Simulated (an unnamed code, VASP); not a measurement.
# PbI2 in two plane-wave programs, part 2 of 2

Wanted: the spread between two codes on one cell, functional and k mesh. The cell is taken from a series of runs on this material, whose earlier steps may have relaxed, scaled, displaced or heated it; both programs get it as it stands.

VASP 6.6.1 and the unnamed code.

So far: The structure; the unnamed code: single point, PBEsol, spin-orbit coupling.

**3. VASP: single point, PBEsol, spin-orbit coupling**

Level of this step: VASP Kohn-Sham DFT of a periodic cell, PBEsol, spin-orbit coupling, VASP PAW PBE potentials, recommended; plane waves and PAW (Pb_d, I) (VASP).

The same cell, functional and mesh now go to VASP, with its own data sets.

Lines of VASP's logs that name or quote its potential files are left out.

The input, INCAR:

```
ALGO = Normal
EDIFF = 1E-6
ENCUT = 520
GGA = PS
GGA_COMPAT = F
ISIF = 2
ISMEAR = 0
LASPH = T
LCHARG = F
LORBIT = 11
LORBMOM = T
LREAL = F
LSORBIT = T
LWAVE = F
MAGMOM = 0 0 0 0 0 0 0 0 0
NBANDS = 41
NELM = 150
PREC = Accurate
SIGMA = 0.01
```

The input, POSCAR:

```
PbI2
1.0
    4.5550000000      0.0000000000      0.0000000000
   -2.2775000000      3.9447457142      0.0000000000
    0.0000000000      0.0000000000      6.9770000000
Pb I
1 2
Direct
    0.0000000000      0.0000000000      0.0000000000
    0.6666666667      0.3333333333      0.7350000000
    0.3333333333      0.6666666667      0.2650000000
```

The input, KPOINTS:

```
k-points
0
Gamma
  6 6 4
```

Potentials, in the order of the species: Pb_d and I (PBE family, release 64).

Command:

```bash
$ mpirun -np 1 vasp_ncl > vasp.out
```

Numbers of over 12 decimals in the logs are rounded to 6 here.

Log:

```text
[banner, memory and clock lines left out]
POSCAR found type information on POSCAR PbI
 POSCAR found :  2 types and       3 ions
|                                                                             |
|                                                                             |
|     You enforced a specific xc type in the INCAR file but a different       |
|     [... a line on the potential file left out ...]
|     I HOPE YOU KNOW WHAT YOU ARE DOING!                                     |
|                                                                             |

 LDA part: xc-table for (Slater+PW92), standard interpolation
 POSCAR, INCAR and KPOINTS ok, starting setup
 FFT: planning ... GRIDC
 FFT: planning ... GRID_SOFT
 FFT: planning ... GRID
 WAVECAR not read
 entering main loop
N       E                     dE             d eps       ncg     rms          rms(c)
DAV:   1     0.257710525102E+03    0.25771E+03   -0.11441E+04  1968   0.122E+03
DAV:   2     0.223597377891E+02   -0.23535E+03   -0.22380E+03  2093   0.315E+02
DAV:   3    -0.843796291552E+01   -0.30798E+02   -0.30153E+02  2585   0.132E+02
DAV:   4    -0.100673361330E+02   -0.16294E+01   -0.16252E+01  2535   0.345E+01
DAV:   5    -0.101295607563E+02   -0.62225E-01   -0.62217E-01  2952   0.681E+00    0.543E+00
DAV:   6    -0.100079022859E+02    0.12166E+00   -0.15950E-01  2759   0.403E+00    0.345E+00
DAV:   7    -0.100034904427E+02    0.44118E-02   -0.64912E-02  2560   0.133E+00    0.216E+00
DAV:   8    -0.100061184315E+02   -0.26280E-02   -0.70830E-03  2757   0.643E-01    0.481E-01
DAV:   9    -0.100056828396E+02    0.43559E-03   -0.20225E-03  2718   0.526E-01    0.149E-01
DAV:  10    -0.100057669264E+02   -0.84087E-04   -0.39932E-04  2352   0.101E-01    0.718E-02
DAV:  11    -0.100057883188E+02   -0.21392E-04   -0.29137E-05  2590   0.485E-02    0.209E-02
DAV:  12    -0.100057986382E+02   -0.10319E-04   -0.97158E-06  2096   0.208E-02    0.132E-02
DAV:  13    -0.100058004090E+02   -0.17708E-05   -0.11795E-06  2245   0.940E-03    0.365E-03
DAV:  14    -0.100058007755E+02   -0.36654E-06   -0.26998E-07  1518   0.446E-03
   1 F= -.10005801E+02 E0= -.10005801E+02  d E =-.158591E-34  mag=    -0.0000    -0.0000    -0.0000
```

Hardware: 1 MPI rank of an x86-64 processor (model not recorded), shared host.

OUTCAR, selected parts (step 3):

```text
 ion  position               nearest neighbor table
   1  0.000  0.000  0.000-   2 3.21   3 3.21   3 3.21   2 3.21   2 3.21   3 3.21
   2  0.667  0.333  0.735-   1 3.21   1 3.21   1 3.21
   3  0.333  0.667  0.265-   1 3.21   1 3.21   1 3.21

The overall configuration has the point symmetry D_3d.

----------------------------------------------------------------------------------------

  volume of cell :     125.3649

  direct lattice vectors                    reciprocal lattice vectors
     4.555000000  0.000000000  0.000000000     0.219538968  0.126750882  0.000000000
    -2.277500000  3.944745714  0.000000000     0.000000000  0.253501765  0.000000000
     0.000000000  0.000000000  6.977000000     0.000000000  0.000000000  0.143328078

 Following reciprocal coordinates:
            Coordinates               Weight
  0.000000  0.000000  0.000000      1.000000
  0.166667 -0.000000  0.000000      6.000000
  0.333333 -0.000000  0.000000      6.000000
  0.500000 -0.000000  0.000000      3.000000
  0.166667  0.166667  0.000000      6.000000
  0.333333  0.166667  0.000000     12.000000
  0.333333  0.333333  0.000000      2.000000
  0.000000  0.000000  0.250000      2.000000
  0.166667 -0.000000  0.250000      6.000000
  0.000000  0.166667  0.250000      6.000000
  0.333333 -0.000000  0.250000      6.000000
  0.000000  0.333333  0.250000      6.000000
  0.500000 -0.000000  0.250000      6.000000
  0.166667  0.166667  0.250000     12.000000
  0.333333  0.166667  0.250000     12.000000
[...]
26       1.7702      1.00000
     27       2.2991      1.00000
     28       2.2991      1.00000
     29       5.3996      0.00000
     30       5.3996      0.00000
     31       6.3239      0.00000
     32       6.3239      0.00000
     33       6.7713      0.00000
     34       6.7713      0.00000
     35       8.7543      0.00000
     36       8.7543      0.00000
     37       9.6468      0.00000
     38       9.6468      0.00000
     39      10.5416      0.00000
     40      10.5417      0.00000

 k-point    24 :       0.3333    0.3333    0.5000
  band No.  band energies     occupation
      1     -14.8863      1.00000
      2     -14.8863      1.00000
      3     -14.8835      1.00000
      4     -14.8835      1.00000
      5     -12.3577      1.00000
      6     -12.3577      1.00000
      7     -12.3529      1.00000
      8     -12.3529      1.00000
      9     -12.3113      1.00000
     10     -12.3113      1.00000
     11      -8.8796      1.00000
     12      -8.8796      1.00000
     13      -8.8734      1.00000
     14      -8.8734      1.00000
     15      -4.8929      1.00000
     16      -4.8929      1.00000
     17      -0.6107      1.00000
     18      -0.6107      1.00000
     19      -0.5117      1.00000
     20      -0.5117      1.00000
     21      -0.2444      1.00000
     22      -0.2444      1.00000
     23       1.6713      1.00000
     24       1.6713      1.00000
     25       1.8338      1.00000
     26       1.8338      1.00000
     27       2.5586      1.00000
     28       2.5586      1.00000
     29       5.3252      0.00000
     30       5.3252      0.00000
     31       6.1475      0.00000
     32       6.1475      0.00000
     33       6.8377      0.00000
     34       6.8377      0.00000
     35       9.4550      0.00000
     36       9.4550      0.00000
     37      10.1500      0.00000
     38      10.1500      0.00000
     39      10.1583      0.00000
     40      10.1583      0.00000
 [bands above 40 left out]

------------------------ aborting loop because EDIFF is reached ----------------------------------------

  FORCE on cell =-STRESS in cart. coord.  units (eV):
  Direction    XX          YY          ZZ          XY          YZ          ZX
  --------------------------------------------------------------------------------------
  augment    48.02840    48.02842    48.16988     0.00002    -0.00000    -0.00000
  -------------------------------------------------------------------------------------
  Total       -0.0196089     -0.0196089      0.1738052     -0.0000000     -0.0000000      0.0000000
  in kB       -0.2506041     -0.2506041      2.2212489     -0.0000000     -0.0000000      0.0000000
  external PRESSURE =       0.5733469 kB  Pullay stress =       0.0000000 kB

 VOLUME and BASIS-vectors are now :
 -----------------------------------------------------------------------------
  energy-cutoff  :      520.00
  volume of cell :      125.36
      direct lattice vectors                 reciprocal lattice vectors
     4.555000000  0.000000000  0.000000000     0.219538968  0.126750882  0.000000000
    -2.277500000  3.944745714  0.000000000     0.000000000  0.253501765  0.000000000
     0.000000000  0.000000000  6.977000000     0.000000000  0.000000000  0.143328078

 POSITION                                       TOTAL-FORCE (eV/Angst)
 -----------------------------------------------------------------------------------
      0.00000      0.00000      0.00000         0.000000      0.000000      0.000000
      2.27750      1.31492      5.12809        -0.000000      0.000000     -0.036565
     -0.00000      2.62983      1.84891         0.000000     -0.000000      0.036565
 -----------------------------------------------------------------------------------
    total drift:                               -0.000000     -0.000000      0.000000

  FREE ENERGIE OF THE ION-ELECTRON SYSTEM (eV)
  ---------------------------------------------------
  free  energy   TOTEN  =       -10.0058007755 eV

  energy  without entropy=      -10.0058007755  energy(sigma->0) =      -10.00580078

 orbital moment (x)

 # of ion     p       d       tot
 ----------------------------------------
  1         0.000  -0.000  -0.000
  2         0.000   0.000   0.000
  3         0.000   0.000   0.000
 ----------------------------------------
            0.000  -0.000   0.000

 orbital moment (y)

 # of ion     p       d       tot
 ----------------------------------------
  1         0.000  -0.000  -0.000
  2        -0.000  -0.000  -0.000
  3        -0.000  -0.000  -0.000
 ----------------------------------------
           -0.000  -0.000  -0.000

 orbital moment (z)

 # of ion     p       d       tot
 ----------------------------------------
  1         0.000   0.000   0.000
  2         0.000   0.000   0.000
  3         0.000  -0.000  -0.000
 ----------------------------------------
            0.000  -0.000  -0.000

 Spin-Orbit-Coupling matrix elements

 Ion:    1  E_soc:     -0.8132391
 l=   1
     0.0000000    -0.0680091    -0.0681328
    -0.0680091     0.0000000    -0.0680091
    -0.0681328    -0.0680091     0.0000000
 l=   2
     0.0000000    -0.0135306     0.0000000    -0.0135306    -0.0539526
    -0.0135306     0.0000000    -0.0404023    -0.0135889    -0.0135306
     0.0000000    -0.0404023     0.0000000    -0.0404023     0.0000000
    -0.0135306    -0.0135889    -0.0404023     0.0000000    -0.0135306
    -0.0539526    -0.0135306     0.0000000    -0.0135306     0.0000000
 l=   3
     0.0000000     0.0000000     0.0000000     0.0000000     0.0000000     0.0000000     0.0000000
     0.0000000     0.0000000     0.0000000     0.0000000     0.0000000     0.0000000     0.0000000
     0.0000000     0.0000000     0.0000000     0.0000000     0.0000000     0.0000000     0.0000000
     0.0000000     0.0000000     0.0000000     0.0000000     0.0000000     0.0000000     0.0000000
     0.0000000     0.0000000     0.0000000     0.0000000     0.0000000     0.0000000     0.0000000
     0.0000000     0.0000000     0.0000000     0.0000000     0.0000000     0.0000000     0.0000000
     0.0000000     0.0000000     0.0000000     0.0000000     0.0000000     0.0000000     0.0000000

 Ion:    2  E_soc:     -0.2824567
 l=   1
     0.0000000    -0.0472058    -0.0468454
    -0.0472058     0.0000000    -0.0472058
    -0.0468454    -0.0472058     0.0000000
 l=   2
     0.0000000     0.0000011     0.0000000     0.0000011     0.0000053
     0.0000011     0.0000000     0.0000062     0.0000066     0.0000011
     0.0000000     0.0000062     0.0000000     0.0000062     0.0000000
     0.0000011     0.0000066     0.0000062     0.0000000     0.0000011
     0.0000053     0.0000011     0.0000000     0.0000011     0.0000000
 l=   3
     0.0000000     0.0000000     0.0000000     0.0000000     0.0000000     0.0000000     0.0000000
     0.0000000     0.0000000     0.0000000     0.0000000     0.0000000     0.0000000     0.0000000
     0.0000000     0.0000000     0.0000000     0.0000000     0.0000000     0.0000000     0.0000000
     0.0000000     0.0000000     0.0000000     0.0000000     0.0000000     0.0000000     0.0000000
     0.0000000     0.0000000     0.0000000     0.0000000     0.0000000     0.0000000     0.0000000
     0.0000000     0.0000000     0.0000000     0.0000000     0.0000000     0.0000000     0.0000000
     0.0000000     0.0000000     0.0000000     0.0000000     0.0000000     0.0000000     0.0000000

 Ion:    3  E_soc:     -0.2824567
 l=   1
     0.0000000    -0.0472058    -0.0468454
    -0.0472058     0.0000000    -0.0472058
    -0.0468454    -0.0472058     0.0000000
 l=   2
     0.0000000     0.0000011     0.0000000     0.0000011     0.0000053
     0.0000011     0.0000000     0.0000062     0.0000066     0.0000011
     0.0000000     0.0000062     0.0000000     0.0000062     0.0000000
     0.0000011     0.0000066     0.0000062     0.0000000     0.0000011
     0.0000053     0.0000011     0.0000000     0.0000011     0.0000000
 l=   3
     0.0000000     0.0000000     0.0000000     0.0000000     0.0000000     0.0000000     0.0000000
     0.0000000     0.0000000     0.0000000     0.0000000     0.0000000     0.0000000     0.0000000
     0.0000000     0.0000000     0.0000000     0.0000000     0.0000000     0.0000000     0.0000000
     0.0000000     0.0000000     0.0000000     0.0000000     0.0000000     0.0000000     0.0000000
     0.0000000     0.0000000     0.0000000     0.0000000     0.0000000     0.0000000     0.0000000
     0.0000000     0.0000000     0.0000000     0.0000000     0.0000000     0.0000000     0.0000000
     0.0000000     0.0000000     0.0000000     0.0000000     0.0000000     0.0000000     0.0000000

 total charge
# of ion       s       p       d       tot
------------------------------------------
    1        1.482   0.522   9.838  11.842
    2        1.515   2.744   0.012   4.271
    3        1.515   2.744   0.012   4.271
--------------------------------------------------
tot          4.511   6.011   9.862  20.384

 magnetization (x)
# of ion       s       p       d       tot
------------------------------------------
    1        0.000  -0.000   0.000   0.000
    2        0.000   0.000   0.000   0.000
    3        0.000   0.000   0.000   0.000
--------------------------------------------------
tot          0.000  -0.000   0.000   0.000

 magnetization (y)
# of ion       s       p       d       tot
------------------------------------------
    1        0.000   0.000   0.000   0.000
    2        0.000   0.000   0.000   0.000
    3        0.000   0.000   0.000   0.000
--------------------------------------------------
tot          0.000   0.000   0.000   0.000

 magnetization (z)
# of ion       s       p       d       tot
------------------------------------------
    1        0.000   0.000   0.000   0.000
    2        0.000   0.000   0.000   0.000
    3        0.000   0.000   0.000   0.000
--------------------------------------------------
tot          0.000   0.000   0.000   0.000
```

The run ends at a pressure of 0.06 GPa, with forces up to 0.037 eV/Å.

**4. Comparison**

Known differences besides the potentials themselves: spin-orbit coupling enters by fully relativistic files in the unnamed code and inside the spheres in VASP; fixed occupations in the unnamed code, narrow Gaussian smearing in VASP; the data sets hold 48 valence electrons in the unnamed code (on its PAW fully relativistic soft_1 files) and 28 in VASP; the cutoff is 420 eV in the unnamed code and 520 eV in VASP; the unnamed code makes its cores anew for this functional, VASP keeps those of its PBE data sets. Total energies have different zeros and are not compared.

The two programs side by side:

| quantity | unnamed code | VASP | difference |
| --- | --- | --- | --- |
| gap on the k mesh (eV) | 1.364 | 1.476 | -0.111 |

A gap on the mesh is an upper bound, since the band edges may lie between its points.

**5. Summary of results**

| Quantity | Value |
| --- | --- |
| difference in gap on the k mesh (single point, PBEsol, spin-orbit coupling) | -0.11 eV |

The difference in gap on the k mesh is -0.11 eV (single point, PBEsol, spin-orbit coupling), beyond the 0.08 eV picked in this series as the mark of a large difference. The data sets hold unlike numbers of valence electrons (48 in the unnamed code and 28 in VASP), so part of the differences may come from the potentials. What causes the difference of the single point, PBEsol, spin-orbit coupling pair stays open here. How closely two codes agree says nothing of how well the functional describes the real material.

[Lines on the potential files, build, host, timing and source positions are cut from VASP's logs without a mark.]

[Logs are printed without paths, hosts, clocks, repeated set-up lines and the standing remarks that a program may print on its own settings, such as how far it seeks lower states.]

[Hosts, paths, dates, database ids (printed as entryN), source tags and the programs' standing remarks are cut or masked in the printed files.]

[VASP runs that did not converge can be left out without a line of their own.]
